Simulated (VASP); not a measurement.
# K2LiAlH6 (Fm-3m) in VASP: notebook

K2LiAlH6 is run at these levels: r2SCAN; tasks: relaxation of the atoms.

Everything below comes from runs of VASP 6.6.1. Logs are shortened: lines on timing, memory, paths and dates and some standing lists are left out, and cuts for length are marked.

## Step 1: The cell of the first run

The structure is cubic, space group Fm-3m (No. 225). The conventional cell has a = 7.697 Å, b = 7.697 Å, c = 7.697 Å, α = 90.00°, β = 90.00°, γ = 90.00°. K (site symmetry -43m) has 12 H at 2.73 Å and 4 Al at 3.33 Å and 4 Li at 3.33 Å within 3.6 Å. Li (site symmetry m-3m) has 6 H at 2.09 Å within 2.8 Å. Within 2.3 Å of Al (site symmetry m-3m) lie 6 H at 1.76 Å. Within 2.3 Å of H (site symmetry 4mm) lie 1 Al at 1.76 Å and 1 Li at 2.09 Å.

## Step 2: Relaxation of the atoms, r2SCAN (11.40 Å³/atom)

Contents of POSCAR:

```
K2LiAlH6
1.0
    0.0000000000      3.8484177305      3.8484177305
    3.8484177305      0.0000000000      3.8484177305
    3.8484177305      3.8484177305      0.0000000000
K Li Al H
2 1 1 6
Direct
    0.7500000000      0.7500000000      0.7500000000
    0.2500000000      0.2500000000      0.2500000000
    0.5000000000      0.5000000000      0.5000000000
    0.0000000000      0.0000000000      0.0000000000
    0.7718052979      0.2281947021      0.2281947021
    0.7718052979      0.2281947021      0.7718052979
    0.2281947021      0.7718052979      0.7718052979
    0.2281947021      0.7718052979      0.2281947021
    0.2281947021      0.2281947021      0.7718052979
    0.7718052979      0.7718052979      0.2281947021
```

Contents of INCAR.step1:

```
PREC = Accurate
ENCUT = 520
ISMEAR = 0
SIGMA = 0.02
LREAL = F
LASPH = T
NELM = 60
GGA = PE
ALGO = Normal
EDIFF = 1E-4
LWAVE = T
LCHARG = F
```

Contents of INCAR.step2:

```
PREC = Accurate
ENCUT = 520
EDIFF = 1E-6
ISMEAR = 0
SIGMA = 0.02
LREAL = F
LASPH = T
NELM = 60
ALGO = Normal
ISIF = 2
LWAVE = F
LCHARG = F
METAGGA = R2SCAN
LMIXTAU = T
IBRION = 2
NSW = 50
EDIFFG = -0.01
ISTART = 1
```

Contents of KPOINTS:

```
Automatic mesh
0
Gamma
  6 6 6
```

Potentials or basis: VASP PAW PBE potentials, release 64 (K_sv, Li_sv, Al, H).

The run is started by

```bash
$ cat potpaw_PBE.64/K_sv/POTCAR potpaw_PBE.64/Li_sv/POTCAR potpaw_PBE.64/Al/POTCAR potpaw_PBE.64/H/POTCAR > POTCAR
$ cp INCAR.step1 INCAR
$ mpirun -np 1 vasp_std > vasp.out
$ cp INCAR.step2 INCAR
$ mpirun -np 1 vasp_std > vasp.out
```

OUTCAR:

```text
PREC = Accurate
   ENCUT = 520
   EDIFF = 1E-6
   ISMEAR = 0
   LREAL = F
   LASPH = T
   NELM = 60
   ISIF = 2
   METAGGA = R2SCAN
   IBRION = 2
   NSW = 50
   EDIFFG = -0.01
   ISTART = 1

 ion  position               nearest neighbor table
   1  0.750  0.750  0.750-   4 3.33   4 3.33   4 3.33   4 3.33
   2  0.250  0.250  0.250-   4 3.33   4 3.33   4 3.33   4 3.33
   3  0.500  0.500  0.500-
   4  0.000  0.000  0.000-   5 1.76   6 1.76   7 1.76   8 1.76   9 1.76  10 1.76   1 3.33   1 3.33
                             1 3.33   2 3.33   1 3.33   2 3.33   2 3.33   2 3.33
   5  0.772  0.228  0.228-   4 1.76
   6  0.772  0.228  0.772-   4 1.76
   7  0.228  0.772  0.772-   4 1.76
   8  0.228  0.772  0.228-   4 1.76
   9  0.228  0.228  0.772-   4 1.76
  10  0.772  0.772  0.228-   4 1.76

  LATTYP: Found a face centered cubic cell.
 ALAT       =     7.6968354610

  Lattice vectors:

 A1 = (   0.0000000000,   3.8484177305,   3.8484177305)
 A2 = (   3.8484177305,   0.0000000000,   3.8484177305)
 A3 = (   3.8484177305,   3.8484177305,   0.0000000000)

Analysis of symmetry for initial positions (statically):
=====================================================================
 Subroutine PRICEL returns:
 Original cell was already a primitive cell.

 Routine SETGRP: Setting up the symmetry group for a
 face centered cubic supercell.

 Subroutine GETGRP returns: Found 48 space group operations
 (whereof 48 operations were pure point group operations)
 out of a pool of 48 trial point group operations.

The static configuration has the point symmetry O_h .

Analysis of symmetry for dynamics (positions and initial velocities):
=====================================================================
 Subroutine PRICEL returns:
 Original cell was already a primitive cell.

 Routine SETGRP: Setting up the symmetry group for a
 face centered cubic supercell.

 Subroutine GETGRP returns: Found 48 space group operations
 (whereof 48 operations were pure point group operations)
 out of a pool of 48 trial point group operations.

The dynamic configuration has the point symmetry O_h .

 Subroutine INISYM returns: Found 48 space group operations
 (whereof 48 operations are pure point group operations),
 and found     1 'primitive' translations

----------------------------------------------------------------------------------------

                                     Primitive cell
[... 86 lines left out ...]
   NGX,Y,Z   is equivalent  to a cutoff of  12.22, 12.22, 12.22 a.u.
   NGXF,Y,Z  is equivalent  to a cutoff of  24.44, 24.44, 24.44 a.u.
 SYSTEM =  unknown system
   PREC   = accura    normal or accurate (medium, high low for compatibility)
   ISTART =      1    job   : 0-new  1-cont  2-samecut
   ICHARG =      0    charge: 1-file 2-atom 10-const
   ISPIN  =      1    spin polarized calculation?
   LNONCOLLINEAR =      F non collinear calculations
   LSORBIT =      F    spin-orbit coupling
   LASPH  =      T    aspherical Exc in radial PAW
   ENCUT  =  520.0 eV  38.22 Ry    6.18 a.u.  10.12 10.12 10.12*2*pi/ulx,y,z
   NELM   =     60;   NELMIN=  2; NELMDL=  0     # of ELM steps
   EDIFF  = 0.1E-05   stopping-criterion for ELM
   LREAL  =      F    real-space projection
   EDIFFG = -.1E-01   stopping-criterion for IOM
   NSW    =     50    number of steps for IOM
   IBRION =      2    ionic relax: 0-MD 1-quasi-New 2-CG
   NFREE  =      1    steps in history (QN), initial steepest desc. (CG)
   ISIF   =      2    stress and relaxation
   ISYM   =      2    0-nonsym 1-usesym 2-fastsym
   POTIM  = 0.5000    time-step for ionic-motion
   TEBEG  =    0.0;   TEEND  =   0.0 temperature during run
   PSTRESS=    0.0 pullay stress
   NELECT =      30.0000    total number of electrons
   NUPDOWN=      -1.0000    fix difference up-down
   EMIN   =  10.00;   EMAX   =-10.00  energy-range for DOS
   EFERMI =   0.00;   METHOD = LEGACY
   ISMEAR =     0;   SIGMA  =   0.02  broadening in eV -4-tet -1-fermi 0-gaus
   EFERMI_NEDOS =   21; number of points for ismear=-14 and -15
   IALGO  =     38    algorithm
   IMIX   =      4    mixing-type and parameters
     AMIX     =   0.40;   BMIX     =  1.00
     AMIX_MAG =   1.60;   BMIX_MAG =  1.00
  volume/ion in A,a.u.               =      11.40        76.93
  Fermi-wavevector in a.u.,A,eV,Ry     =   1.049115  1.982540 14.975144  1.100642
  Thomas-Fermi vector in A             =   2.184064
   LORBIT       =      0    0 simple, 1 ext, 2 COOP (PROOUT), +10 PAW based schemes
   METAGGA = R2SCAN    functional components
   LHFCALC =     F    Hartree Fock is set to
   AEXX    =    0.0000 exact exchange contribution
   IVDW    =     0    specifies the selected vdW correction
   LEPSILON=     F    determine dielectric tensor
   LRPA    =     F    only Hartree local field effects (RPA)
 conjugate gradient relaxation of ions
 non-spin polarized calculation
 Gauss-broadening in eV      SIGMA  =   0.02
  energy-cutoff  :      520.00
  volume of cell :      113.99
 maximum number of plane-waves:      3119
   NGX = 21   NGY = 21   NGZ = 21

--------------------------------------- Ionic step        1  -------------------------------------------

 number of electron      29.9999984 magnetization

 Free energy of the ion-electron system (eV)
  ---------------------------------------------------
  ext. energy  EPLUGINS =         0.00000000
  ---------------------------------------------------
  free energy    TOTEN  =       -45.51524408 eV

  energy without entropy =      -45.51524408  energy(sigma->0) =      -45.51524408

------------------------ aborting loop because EDIFF is reached ----------------------------------------

  FORCE on cell =-STRESS in cart. coord.  units (eV):
  Direction    XX          YY          ZZ          XY          YZ          ZX
  --------------------------------------------------------------------------------------
  -------------------------------------------------------------------------------------
  Total        0.8509137      0.8509137      0.8509137      0.0000000      0.0000000      0.0000000
  in kB       11.9596782     11.9596782     11.9596782      0.0000000      0.0000000      0.0000000
  external PRESSURE =      11.9596782 kB  Pullay stress =       0.0000000 kB
[... 75 lines left out ...]
--------------------------------------- Ionic step        3  -------------------------------------------

 number of electron      29.9999982 magnetization

 Free energy of the ion-electron system (eV)
  ---------------------------------------------------
  ext. energy  EPLUGINS =         0.00000000
  ---------------------------------------------------
  free energy    TOTEN  =       -45.51790276 eV

  energy without entropy =      -45.51790276  energy(sigma->0) =      -45.51790276

 E-fermi :   0.3448     XC(G=0):  -8.9925

 val. band max:        0.2217530232   @ k =   0.5000   0.5000   0.0000
 cond. band min:       3.4564422250   @ k =   0.0000   0.0000   0.0000
 fundamental gap:      3.2346892018
 Fermi energy:         0.3448381288

 k-point     1 :       0.0000    0.0000    0.0000
  band No.  band energies     occupation
      1     -46.4005      2.00000
      2     -29.9163      2.00000
      3     -29.8589      2.00000
      4     -12.7734      2.00000
      5     -12.7734      2.00000
      6     -12.7734      2.00000
[... 410 lines left out ...]
  FREE ENERGIE OF THE ION-ELECTRON SYSTEM (eV)
  ---------------------------------------------------
  free  energy   TOTEN  =       -45.5179027595 eV

  energy  without entropy=      -45.5179027595  energy(sigma->0) =      -45.51790276

 reached required accuracy - stopping structural energy minimisation
```

OUTCAR.step1:

```text
PREC = Accurate
   ENCUT = 520
   ISMEAR = 0
   LREAL = F
[... 626 lines left out ...]
      5.94046      3.84842      3.84842        -0.172256      0.000000     -0.000000
      3.84842      1.75638      3.84842         0.000000      0.172256     -0.000000
      3.84842      3.84842      1.75638         0.000000      0.000000      0.172256
      3.84842      3.84842      5.94046         0.000000      0.000000     -0.172256
 -----------------------------------------------------------------------------------
    total drift:                               -0.000000     -0.000000      0.000000

  FREE ENERGIE OF THE ION-ELECTRON SYSTEM (eV)
  ---------------------------------------------------
  free  energy   TOTEN  =       -30.6931642746 eV

  energy  without entropy=      -30.6931642746  energy(sigma->0) =      -30.69316427
```

It took 15 min on 1 thread of Intel Xeon 8259CL, shared host; peak memory 0.26 GiB.

What came out:

```
Free energy               : -45.5179 eV
Energy gained by relaxing : 0.3 meV/atom
Ionic steps               : 3
Band gap on the k mesh    : 3.23 eV (least direct gap 3.75 eV)
```

Step by step:
```csv
step,energy change (eV),largest force (eV/Å),pressure (GPa)
1,0.0000,0.0894,1.20
2,-0.0018,0.0503,1.08
3,-0.0027,0.0008,0.94
```

Final structure:
```cif
data_structure
_symmetry_space_group_name_H-M 'P 1'
_symmetry_Int_Tables_number 1
_cell_length_a 5.4425
_cell_length_b 5.4425
_cell_length_c 5.4425
_cell_angle_alpha 60.000
_cell_angle_beta 60.000
_cell_angle_gamma 60.000
_cell_volume 113.99
loop_
_atom_site_label
_atom_site_type_symbol
_atom_site_fract_x
_atom_site_fract_y
_atom_site_fract_z
_atom_site_occupancy
K1 K 0.75000 0.75000 0.75000 1
K2 K 0.25000 0.25000 0.25000 1
Li1 Li 0.50000 0.50000 0.50000 1
Al1 Al 0.00000 0.00000 0.00000 1
H1 H 0.77052 0.22948 0.22948 1
H2 H 0.77052 0.22948 0.77052 1
H3 H 0.22948 0.77052 0.77052 1
H4 H 0.22948 0.77052 0.22948 1
H5 H 0.22948 0.22948 0.77052 1
H6 H 0.77052 0.77052 0.22948 1
```

Caveat: the cutoff is under 1.25 times the usual one of these potentials, so pressure, stress and relaxed cells hold a basis-set (Pulay) error; the PAW data sets were made with another functional, which shifts forces and pressure a little.

## Step 3: Relaxation of the atoms, r2SCAN (12.10 Å³/atom)

This run uses another cell than the first one, of 12.10 Å³/atom.

POSCAR, as its differences from that of step 2:

```diff
@@ -2,5 +2,5 @@
 1.0
-    0.0000000000      3.8484177305      3.8484177305
-    3.8484177305      0.0000000000      3.8484177305
-    3.8484177305      3.8484177305      0.0000000000
+    0.0000000000      3.9261844954      3.9261844954
+    3.9261844954      0.0000000000      3.9261844954
+    3.9261844954      3.9261844954      0.0000000000
 K Li Al H
```

Contents of INCAR.step1:

```
SYSTEM = K2LiAlH6
PREC = Accurate ; ENCUT = 520
ISMEAR = 0 ; SIGMA = 0.02
LREAL = .FALSE. ; LASPH = .TRUE.
NELM = 80 ; GGA = PE
ALGO = Normal ; EDIFF = 1E-4
LWAVE = .TRUE. ; LCHARG = .FALSE.
```

Contents of INCAR.step2:

```
SYSTEM = K2LiAlH6
PREC = Accurate ; ENCUT = 520
EDIFF = 1E-7 ; ISMEAR = 0
SIGMA = 0.02 ; LREAL = .FALSE.
LASPH = .TRUE. ; NELM = 80
ALGO = Normal ; ISIF = 2
LWAVE = .FALSE. ; LCHARG = .FALSE.
METAGGA = R2SCAN ; LMIXTAU = .TRUE.
IBRION = 2 ; NSW = 50
EDIFFG = -0.01 ; ISTART = 1
```

Contents of KPOINTS:

```
regular mesh
0
G
  6 6 6
  0 0 0
```

Potentials or basis: VASP PAW PBE potentials, release 64 (K_sv, Li_sv, Al, H).

The run is started by

```bash
$ cat potpaw_PBE.64/K_sv/POTCAR potpaw_PBE.64/Li_sv/POTCAR potpaw_PBE.64/Al/POTCAR potpaw_PBE.64/H/POTCAR > POTCAR
$ cp INCAR.step1 INCAR
$ mpirun -np 1 vasp_std > vasp.out
$ cp INCAR.step2 INCAR
$ mpirun -np 1 vasp_std > vasp.out
```

Run time: 20 min. Hardware: 1 thread of Intel Xeon 8259CL, shared host; peak memory 0.31 GiB.

The run converged. Its results:

* Free energy: -45.5184 eV
* Energy gained by relaxing: 0.3 meV/atom
* Ionic steps: 3
* Band gap on the k mesh: 3.05 eV (least direct gap 3.51 eV)

Step by step:
```tsv
step	energy change (eV)	largest force (eV/Å)	pressure (GPa)
1	0.0000	0.0904	-1.32
2	-0.0019	0.0554	-1.22
3	-0.0030	0.0010	-1.06
```

Final structure:
```cif
data_structure
_symmetry_space_group_name_H-M 'P 1'
_symmetry_Int_Tables_number 1
_cell_length_a 5.5525
_cell_length_b 5.5525
_cell_length_c 5.5525
_cell_angle_alpha 60.000
_cell_angle_beta 60.000
_cell_angle_gamma 60.000
_cell_volume 121.04
loop_
_atom_site_label
_atom_site_type_symbol
_atom_site_fract_x
_atom_site_fract_y
_atom_site_fract_z
_atom_site_occupancy
K1 K 0.75000 0.75000 0.75000 1
K2 K 0.25000 0.25000 0.25000 1
Li1 Li 0.50000 0.50000 0.50000 1
Al1 Al 0.00000 0.00000 0.00000 1
H1 H 0.77324 0.22676 0.22676 1
H2 H 0.77324 0.22676 0.77324 1
H3 H 0.22676 0.77324 0.77324 1
H4 H 0.22676 0.77324 0.22676 1
H5 H 0.22676 0.22676 0.77324 1
H6 H 0.77324 0.77324 0.22676 1
```

Levels at points of the mesh, in eV from the valence-band top:
```tsv
k point	band 13	band 14	band 15	band 16	band 17	band 18
(0.00, 0.00, 0.00)	-2.77	-0.46	-0.46	3.05	6.05	6.05
(0.50, 0.00, 0.00)	-2.29	-1.05	-1.05	3.90	4.89	6.80
(0.50, 0.50, 0.00)	-2.57	-2.00	0.00	4.38	5.70	5.70
```

Caveat: the cutoff is under 1.25 times the usual one of these potentials, so pressure, stress and relaxed cells hold a basis-set (Pulay) error; the PAW data sets were made with another functional, which shifts forces and pressure a little.

## Step 4: Relaxation of the atoms, r2SCAN (10.69 Å³/atom)

This run uses another cell than the first one, of 10.69 Å³/atom.

Contents of POSCAR:

```
K2LiAlH6
1.0
    0.0000000000      3.7673741984      3.7673741984
    3.7673741984      0.0000000000      3.7673741984
    3.7673741984      3.7673741984      0.0000000000
K Li Al H
2 1 1 6
Direct
    0.7500000000      0.7500000000      0.7500000000
    0.2500000000      0.2500000000      0.2500000000
    0.5000000000      0.5000000000      0.5000000000
    0.0000000000      0.0000000000      0.0000000000
    0.7690706715      0.2309293285      0.2309293285
    0.7690706715      0.2309293285      0.7690706715
    0.2309293285      0.7690706715      0.7690706715
    0.2309293285      0.7690706715      0.2309293285
    0.2309293285      0.2309293285      0.7690706715
    0.7690706715      0.7690706715      0.2309293285
```

Contents of INCAR.step1:

```
SYSTEM = K2LiAlH6
PREC = Accurate
ENCUT = 520
ISMEAR = 0
SIGMA = 0.02
LREAL = .FALSE.
LASPH = .TRUE.
NELM = 100
GGA = PE
ALGO = Normal
EDIFF = 1E-4
LWAVE = .TRUE.
LCHARG = .FALSE.
```

Contents of INCAR.step2:

```
SYSTEM = K2LiAlH6
PREC = Accurate
ENCUT = 520
EDIFF = 1E-6
ISMEAR = 0
SIGMA = 0.02
LREAL = .FALSE.
LASPH = .TRUE.
NELM = 100
ALGO = Normal
ISIF = 2
LWAVE = .FALSE.
LCHARG = .FALSE.
METAGGA = R2SCAN
LMIXTAU = .TRUE.
IBRION = 2
NSW = 50
EDIFFG = -0.01
ISTART = 1
```

Contents of KPOINTS:

```
Automatic mesh
0
G
  6 6 6
  0 0 0
```

The run is started by

```bash
$ cat potpaw_PBE.64/K_sv/POTCAR potpaw_PBE.64/Li_sv/POTCAR potpaw_PBE.64/Al/POTCAR potpaw_PBE.64/H/POTCAR > POTCAR
$ cp INCAR.step1 INCAR
$ mpirun -np 1 vasp_std > vasp.out
$ cp INCAR.step2 INCAR
$ mpirun -np 1 vasp_std > vasp.out
```

Wall time 6.2 min (1 thread of Intel Xeon Platinum 8259CL at 2.50GHz (Skylake/Cascade Lake), shared host); peak memory 0.29 GiB.

The run converged. Its results:

| Quantity | Value |
| --- | --- |
| Free energy | -45.4141 eV |
| Energy gained by relaxing | 0.3 meV/atom |
| Ionic steps | 3 |
| Band gap on the k mesh | 3.46 eV (least direct gap 4.03 eV) |

Step by step:
```csv
step,energy change (eV),largest force (eV/Å),pressure (GPa)
1,0.0000,0.0923,3.79
2,-0.0019,0.0492,3.66
3,-0.0027,0.0007,3.53
```

Final structure:
```xyz
10
Lattice="0.0000 3.7674 3.7674 3.7674 0.0000 3.7674 3.7674 3.7674 0.0000" Properties=species:S:1:pos:R:3 pbc="T T T"
K     5.6511    5.6511    5.6511
K     1.8837    1.8837    1.8837
Li    3.7674    3.7674    3.7674
Al    0.0000    0.0000    0.0000
H     1.7495    3.7674    3.7674
H     3.7674    5.7852    3.7674
H     5.7852    3.7674    3.7674
H     3.7674    1.7495    3.7674
H     3.7674    3.7674    1.7495
H     3.7674    3.7674    5.7852
```

Levels at points of the mesh, in eV from the valence-band top:
```
           k point  band 12  band 13  band 14  band 15  band 16  band 17  band 18  band 19
(0.00, 0.00, 0.00)    -3.01    -3.01    -0.57    -0.57     3.46     6.41     6.41     6.41
(0.50, 0.00, 0.00)    -2.37    -2.37    -1.24    -1.24     4.14     5.13     7.00     7.00
(0.50, 0.50, 0.00)    -2.64    -2.64    -2.27     0.00     4.48     5.83     5.83     6.55
```

Caveat: the cutoff is under 1.25 times the usual one of these potentials, so pressure, stress and relaxed cells hold a basis-set (Pulay) error; the PAW data sets were made with another functional, which shifts forces and pressure a little.

## Step 5: The runs side by side

```tsv
cell	gap on the mesh (eV)
atoms relaxed from a = 5.442 Å, angles 60.0°, 10 atoms, atomic positions A	3.23
atoms relaxed from a = 5.552 Å, angles 60.0°, 10 atoms, atomic positions A	3.05
atoms relaxed from a = 5.328 Å, angles 60.0°, 10 atoms, atomic positions B	3.46
```

Alike in all rows: task relaxation of the atoms; level r2SCAN; potentials or basis VASP PAW PBE potentials, release 64 (K_sv, Li_sv, Al, H); no spin polarisation; k mesh 6 × 6 × 6; cutoff (eV) 520; smearing gaussian 0.02 eV.

Caveats: the cutoff is under 1.25 times the usual one of these potentials, so pressure, stress and relaxed cells hold a basis-set (Pulay) error; the PAW data sets were made with another functional, which shifts forces and pressure a little.

Absolute energies hang on the potentials; compare differences alone.
